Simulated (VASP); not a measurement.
# CdPt (P4mm) in VASP: single point with LDA

Aim: the single point of CdPt with LDA.

All numbers are computed with VASP 6.6.1; they aren't measurements. Logs are shortened: lines on timing, memory, paths and dates and some standing lists are left out, and cuts for length are marked.

### Step 1. The cell of the first run

It takes space group P4mm (No. 99, tetragonal). The conventional cell has a = 2.985 Å, b = 2.985 Å, c = 3.846 Å, α = 90.00°, β = 90.00°, γ = 90.00°. Around Cd (site symmetry 4mm) lie 8 Pt at 2.78 to 2.94 Å and 4 Cd at 2.99 Å. Around Pt (site symmetry 4mm) lie 8 Cd at 2.78 to 2.94 Å and 4 Pt at 2.99 Å.

The cell comes from a database or a generator and needn't be the stable form of this composition.

### Step 2. Single point, LDA (atom 2 (Pt) moved by [0.0, 0.0, 0.12] A)

The input, INCAR:

```
PREC = Accurate
ENCUT = 520
EDIFF = 1E-6
ISMEAR = -1
SIGMA = 0.03
LREAL = False
LASPH = True
NELM = 100
ALGO = Normal
ISIF = 2
LWAVE = False
LCHARG = False
NBANDS = 18
```

The input, KPOINTS:

```
Automatic mesh
0
Gamma
  11 11 9
```

The input, POSCAR:

```
CdPt
1.0
    2.9854558338      0.0000000000      0.0000000000
    0.0000000000      2.9854558338      0.0000000000
    0.0000000000      0.0000000000      3.8460527700
Cd Pt
1 1
Direct
    0.0000000000      0.0000000000      0.0000000000
    0.5000000000      0.5000000000      0.5312008200
```

Potentials or basis: VASP PAW LDA potentials, release 64 (Cd, Pt).

The run is started by

```
$ cat potpaw_LDA.64/Cd/POTCAR potpaw_LDA.64/Pt/POTCAR > POTCAR
$ mpirun -np 1 vasp_std > vasp.out
```

OUTCAR:

```text
PREC = Accurate
   ENCUT = 520
   EDIFF = 1E-6
   ISMEAR = -1
   LREAL = False
   LASPH = True
   NELM = 100
   ISIF = 2

 ion  position               nearest neighbor table
   1  0.000  0.000  0.000-   2 2.78   2 2.78   2 2.78   2 2.78   2 2.94   2 2.94   2 2.94   2 2.94

   2  0.500  0.500  0.531-   1 2.78   1 2.78   1 2.78   1 2.78   1 2.94   1 2.94   1 2.94   1 2.94

  LATTYP: Found a simple tetragonal cell.
 ALAT       =     2.9854558338
 C/A-ratio  =     1.2882631612

  Lattice vectors:

 A1 = (   2.9854558338,   0.0000000000,   0.0000000000)
 A2 = (   0.0000000000,   2.9854558338,   0.0000000000)
 A3 = (   0.0000000000,   0.0000000000,   3.8460527700)

Analysis of symmetry for initial positions (statically):
=====================================================================
 Subroutine PRICEL returns:
 Original cell was already a primitive cell.

 Routine SETGRP: Setting up the symmetry group for a
 simple tetragonal supercell.

 Subroutine GETGRP returns: Found  8 space group operations
 (whereof  8 operations were pure point group operations)
 out of a pool of 16 trial point group operations.

The static configuration has the point symmetry C_4v.

Analysis of symmetry for dynamics (positions and initial velocities):
=====================================================================
 Subroutine PRICEL returns:
 Original cell was already a primitive cell.

 Routine SETGRP: Setting up the symmetry group for a
 simple tetragonal supercell.

 Subroutine GETGRP returns: Found  8 space group operations
 (whereof  8 operations were pure point group operations)
 out of a pool of 16 trial point group operations.

The dynamic configuration has the point symmetry C_4v.

 Subroutine INISYM returns: Found  8 space group operations
 (whereof  8 operations are pure point group operations),
 and found     1 'primitive' translations

----------------------------------------------------------------------------------------

                                     Primitive cell

  volume of cell :      34.2797

  direct lattice vectors                    reciprocal lattice vectors
     2.985455834  0.000000000  0.000000000     0.334957225  0.000000000  0.000000000
     0.000000000  2.985455834  0.000000000     0.000000000  0.334957225  0.000000000
     0.000000000  0.000000000  3.846052770     0.000000000  0.000000000  0.260006833

  length of vectors
     2.985455834  2.985455834  3.846052770     0.334957225  0.334957225  0.260006833

  position of ions in fractional coordinates (direct lattice)
     0.000000000  0.000000000  0.000000000
     0.500000000  0.500000000  0.531200820

  ion indices of the primitive-cell ions
   primitive index   ion index
                 1           1
                 2           2

----------------------------------------------------------------------------------------

 KPOINTS: Automatic mesh

Automatic generation of k-mesh.
 Grid dimensions read from file:
 generate k-points for:   11   11    9

 Generating k-lattice:

  Cartesian coordinates                     Fractional coordinates (reciprocal lattice)
     0.030450657  0.000000000  0.000000000     0.090909091  0.000000000  0.000000000
     0.000000000  0.030450657  0.000000000     0.000000000  0.090909091  0.000000000
     0.000000000  0.000000000  0.028889648     0.000000000  0.000000000  0.111111111

  Length of vectors
     0.030450657  0.030450657  0.028889648

  Shift w.r.t. Gamma in fractional coordinates (k-lattice)
     0.000000000  0.000000000  0.000000000

 Subroutine IBZKPT returns following result:
 ===========================================

 Found    105 irreducible k-points:

 Following reciprocal coordinates:
            Coordinates               Weight
  0.000000  0.000000  0.000000      1.000000
  0.090909  0.000000  0.000000      4.000000
  0.181818  0.000000  0.000000      4.000000
  0.272727  0.000000  0.000000      4.000000
  0.363636  0.000000  0.000000      4.000000
  0.454545  0.000000  0.000000      4.000000
[... 16 lines left out ...]
  0.090909  0.000000  0.111111      8.000000
  0.181818  0.000000  0.111111      8.000000
 [... further k-points ...]
   k-points           NKPTS =    105   k-points in BZ     NKDIM =    105   number of bands    NBANDS=     18
   number of dos      NEDOS =    301   number of ions     NIONS =      2
   total plane-waves  NPLWV =  17280
   dimension x,y,z NGX =    24 NGY =   24 NGZ =   30
   dimension x,y,z NGXF=    48 NGYF=   48 NGZF=   60
   ions per type =               1   1
   NGX,Y,Z   is equivalent  to a cutoff of  13.36, 13.36, 12.97 a.u.
   NGXF,Y,Z  is equivalent  to a cutoff of  26.73, 26.73, 25.94 a.u.
 SYSTEM =  unknown system
   PREC   = accura    normal or accurate (medium, high low for compatibility)
   ISTART =      0    job   : 0-new  1-cont  2-samecut
   ICHARG =      2    charge: 1-file 2-atom 10-const
   ISPIN  =      1    spin polarized calculation?
   LNONCOLLINEAR =      F non collinear calculations
   LSORBIT =      F    spin-orbit coupling
   LASPH  =      T    aspherical Exc in radial PAW
   ENCUT  =  520.0 eV  38.22 Ry    6.18 a.u.   5.55  5.55  7.15*2*pi/ulx,y,z
   NELM   =    100;   NELMIN=  2; NELMDL= -5     # of ELM steps
   EDIFF  = 0.1E-05   stopping-criterion for ELM
   LREAL  =      F    real-space projection
   EDIFFG = 0.1E-04   stopping-criterion for IOM
   NSW    =      0    number of steps for IOM
   IBRION =     -1    ionic relax: 0-MD 1-quasi-New 2-CG
   NFREE  =      0    steps in history (QN), initial steepest desc. (CG)
   ISIF   =      2    stress and relaxation
   ISYM   =      2    0-nonsym 1-usesym 2-fastsym
   POTIM  = 0.5000    time-step for ionic-motion
   TEBEG  =    0.0;   TEEND  =   0.0 temperature during run
   PSTRESS=    0.0 pullay stress
   NELECT =      22.0000    total number of electrons
   NUPDOWN=      -1.0000    fix difference up-down
   EMIN   =  10.00;   EMAX   =-10.00  energy-range for DOS
   EFERMI =   0.00;   METHOD = LEGACY
   ISMEAR =    -1;   SIGMA  =   0.03  broadening in eV -4-tet -1-fermi 0-gaus
   EFERMI_NEDOS =   21; number of points for ismear=-14 and -15
   IALGO  =     38    algorithm
   IMIX   =      4    mixing-type and parameters
     AMIX     =   0.40;   BMIX     =  1.00
     AMIX_MAG =   1.60;   BMIX_MAG =  1.00
  volume/ion in A,a.u.               =      17.14       115.67
  Fermi-wavevector in a.u.,A,eV,Ry     =   1.412115  2.668511 27.130971  1.994070
  Thomas-Fermi vector in A             =   2.533897
   LORBIT       =      0    0 simple, 1 ext, 2 COOP (PROOUT), +10 PAW based schemes
   GGA     = CA    functional components
   LHFCALC =     F    Hartree Fock is set to
   AEXX    =    0.0000 exact exchange contribution
   IVDW    =     0    specifies the selected vdW correction
   LEPSILON=     F    determine dielectric tensor
   LRPA    =     F    only Hartree local field effects (RPA)
 non-spin polarized calculation
  energy-cutoff  :      520.00
  volume of cell :       34.28
 maximum number of plane-waves:       938
 NGX is ok and might be reduce to    24
   NGX = 11   NGY = 11   NGZ = 15

 number of electron      22.0000005 magnetization

 Free energy of the ion-electron system (eV)
  ---------------------------------------------------
  ext. energy  EPLUGINS =         0.00000000
  ---------------------------------------------------
  free energy    TOTEN  =        -9.59014146 eV

  energy without entropy =       -9.58709844  energy(sigma->0) =       -9.58861995

 E-fermi :   6.2301     XC(G=0): -12.7772

 val. band max:        6.2130784734   @ k =   0.2727   0.1818   0.4444
 cond. band min:       6.2355253686   @ k =   0.4545   0.1818   0.3333
 fundamental gap:      0.0224468952
 Fermi energy:         6.2300684963

 k-point     1 :       0.0000    0.0000    0.0000
  band No.  band energies     occupation
      1      -3.1748      2.00000
      2      -3.0795      2.00000
      3      -2.8078      2.00000
      4      -1.9535      2.00000
      5      -1.9535      2.00000
      6      -1.6419      2.00000
[... 10 lines left out ...]
     17      21.6440      0.00000
     18      22.2153      0.00000

 k-point     2 :       0.0909    0.0000    0.0000
  band No.  band energies     occupation
      1      -3.0554      2.00000
      2      -2.9766      2.00000
      3      -2.7514      2.00000
      4      -1.9932      2.00000
      5      -1.9391      2.00000
      6      -1.6762      2.00000
[... 10 lines left out ...]
     17      21.8748      0.00000
     18      23.0444      0.00000

 k-point     3 :       0.1818    0.0000    0.0000
  band No.  band energies     occupation
      1      -2.9464      2.00000
      2      -2.5993      2.00000
      3      -2.4501      2.00000
      4      -2.0917      2.00000
      5      -1.9005      2.00000
      6      -1.7666      2.00000
[... 10 lines left out ...]
     17      21.8961      0.00000
     18      23.2836      0.00000

 k-point     4 :       0.2727    0.0000    0.0000
  band No.  band energies     occupation
      1      -2.8352      2.00000
      2      -2.3558      2.00000
      3      -2.2455      2.00000
      4      -1.8874      2.00000
      5      -1.8440      2.00000
      6      -1.5987      2.00000
[... 10 lines left out ...]
     17      20.9724      0.00000
     18      22.6520      0.00000

 k-point     5 :       0.3636    0.0000    0.0000
  band No.  band energies     occupation
      1      -2.7406      2.00000
      2      -2.3670      2.00000
      3      -2.1205      2.00000
      4      -1.9889      2.00000
      5      -1.7981      2.00000
      6      -0.5560      2.00000
[... 10 lines left out ...]
     17      19.2844      0.00000
     18      21.8924      0.00000

 k-point     6 :       0.4545    0.0000    0.0000
  band No.  band energies     occupation
      1      -2.6845      2.00000
      2      -2.4378      2.00000
      3      -2.0495      2.00000
      4      -1.9809      2.00000
      5      -1.7691      2.00000
      6       0.4051      2.00000
[... 10 lines left out ...]
     17      20.9608      0.00000
     18      21.2772      0.00000

 k-point     7 :       0.0909    0.0909    0.0000
  band No.  band energies     occupation
      1      -2.9634      2.00000
      2      -2.8583      2.00000
      3      -2.6935      2.00000
      4      -2.0119      2.00000
      5      -1.9519      2.00000
      6      -1.7051      2.00000
[... 10 lines left out ...]
     17      22.6817      0.00000
     18      22.8155      0.00000

 k-point     8 :       0.1818    0.0909    0.0000
  band No.  band energies     occupation
      1      -2.8497      2.00000
      2      -2.5779      2.00000
      3      -2.3636      2.00000
      4      -2.1063      2.00000
      5      -1.9358      2.00000
      6      -1.7443      2.00000
[... 10 lines left out ...]
     17      22.1129      0.00000
     18      23.8842      0.00000
[... 229 lines left out ...]
     17      18.1012      0.00000
     18      18.2500      0.00000

 k-point    20 :       0.4545    0.3636    0.0000
  band No.  band energies     occupation
      1      -3.0320      2.00000
      2      -2.6504      2.00000
      3      -2.5700      2.00000
      4      -2.2335      2.00000
      5      -1.4238      2.00000
      6       1.9637      2.00000
[... 10 lines left out ...]
     17      17.3191      0.00000
     18      17.6589      0.00000

 k-point    21 :       0.4545    0.4545    0.0000
  band No.  band energies     occupation
      1      -3.1601      2.00000
      2      -2.6940      2.00000
      3      -2.6833      2.00000
      4      -2.2578      2.00000
      5      -1.2252      2.00000
      6       1.9820      2.00000
[... 10 lines left out ...]
     17      16.8969      0.00000
     18      17.9185      0.00000

 k-point    22 :       0.0000    0.0000    0.1111
  band No.  band energies     occupation
      1      -3.0652      2.00000
      2      -3.0515      2.00000
      3      -2.7375      2.00000
      4      -1.9438      2.00000
      5      -1.9438      2.00000
      6      -1.6380      2.00000
[... 10 lines left out ...]
     17      21.5340      0.00000
     18      22.8545      0.00000

 k-point    23 :       0.0909    0.0000    0.1111
  band No.  band energies     occupation
      1      -3.0248      2.00000
      2      -2.8924      2.00000
      3      -2.6748      2.00000
      4      -1.9720      2.00000
      5      -1.9330      2.00000
      6      -1.6728      2.00000
[... 10 lines left out ...]
     17      22.1201      0.00000
     18      23.2265      0.00000

 k-point    24 :       0.1818    0.0000    0.1111
  band No.  band energies     occupation
      1      -2.9342      2.00000
      2      -2.5657      2.00000
      3      -2.4292      2.00000
      4      -1.9602      2.00000
      5      -1.9063      2.00000
      6      -1.7623      2.00000
[... 10 lines left out ...]
     17      22.1493      0.00000
     18      22.6264      0.00000

 [... further k-points ...]

------------------------ aborting loop because EDIFF is reached ----------------------------------------

  FORCE on cell =-STRESS in cart. coord.  units (eV):
  Direction    XX          YY          ZZ          XY          YZ          ZX
  --------------------------------------------------------------------------------------
  -------------------------------------------------------------------------------------
  Total       -1.4160718     -1.4160718     -1.3870831      0.0000000     -0.0000000      0.0000000
  in kB      -66.1849611    -66.1849611    -64.8300766      0.0000000     -0.0000000      0.0000000
  external PRESSURE =     -65.7333330 kB  Pullay stress =       0.0000000 kB

 VOLUME and BASIS-vectors are now :
 -----------------------------------------------------------------------------
  energy-cutoff  :      520.00
  volume of cell :       34.28
      direct lattice vectors                 reciprocal lattice vectors
     2.985455834  0.000000000  0.000000000     0.334957225  0.000000000  0.000000000
     0.000000000  2.985455834  0.000000000     0.000000000  0.334957225  0.000000000
     0.000000000  0.000000000  3.846052770     0.000000000  0.000000000  0.260006833

 POSITION                                       TOTAL-FORCE (eV/Angst)
 -----------------------------------------------------------------------------------
      0.00000      0.00000      0.00000         0.000000     -0.000000      0.815723
      1.49273      1.49273      2.04303        -0.000000      0.000000     -0.815723
 -----------------------------------------------------------------------------------
    total drift:                                0.000000      0.000000      0.000333

  FREE ENERGIE OF THE ION-ELECTRON SYSTEM (eV)
  ---------------------------------------------------
  free  energy   TOTEN  =        -9.5901414632 eV

  energy  without entropy=       -9.5870984428  energy(sigma->0) =       -9.58861995
```

It took 26 s on 1 thread of Intel Xeon Platinum 8488C (Sapphire Rapids), shared host; peak memory 0.19 GiB.

What came out:

* Free energy: -9.5901 eV
* Pressure: -6.6 GPa
* Largest force: 0.816 eV/Å
* Band gap on the k mesh: none (metal or under the smearing width)

Forces in eV/Å, atoms in the order of the input:
```
Cd   0.000  0.000  0.816
Pt   0.000  0.000 -0.816
```

Stress tensor (GPa, compression positive):
```
-6.62  0.00  0.00
 0.00 -6.62  0.00
 0.00  0.00 -6.48
```

The run has no spin-orbit coupling, so splittings on Pt are missing.
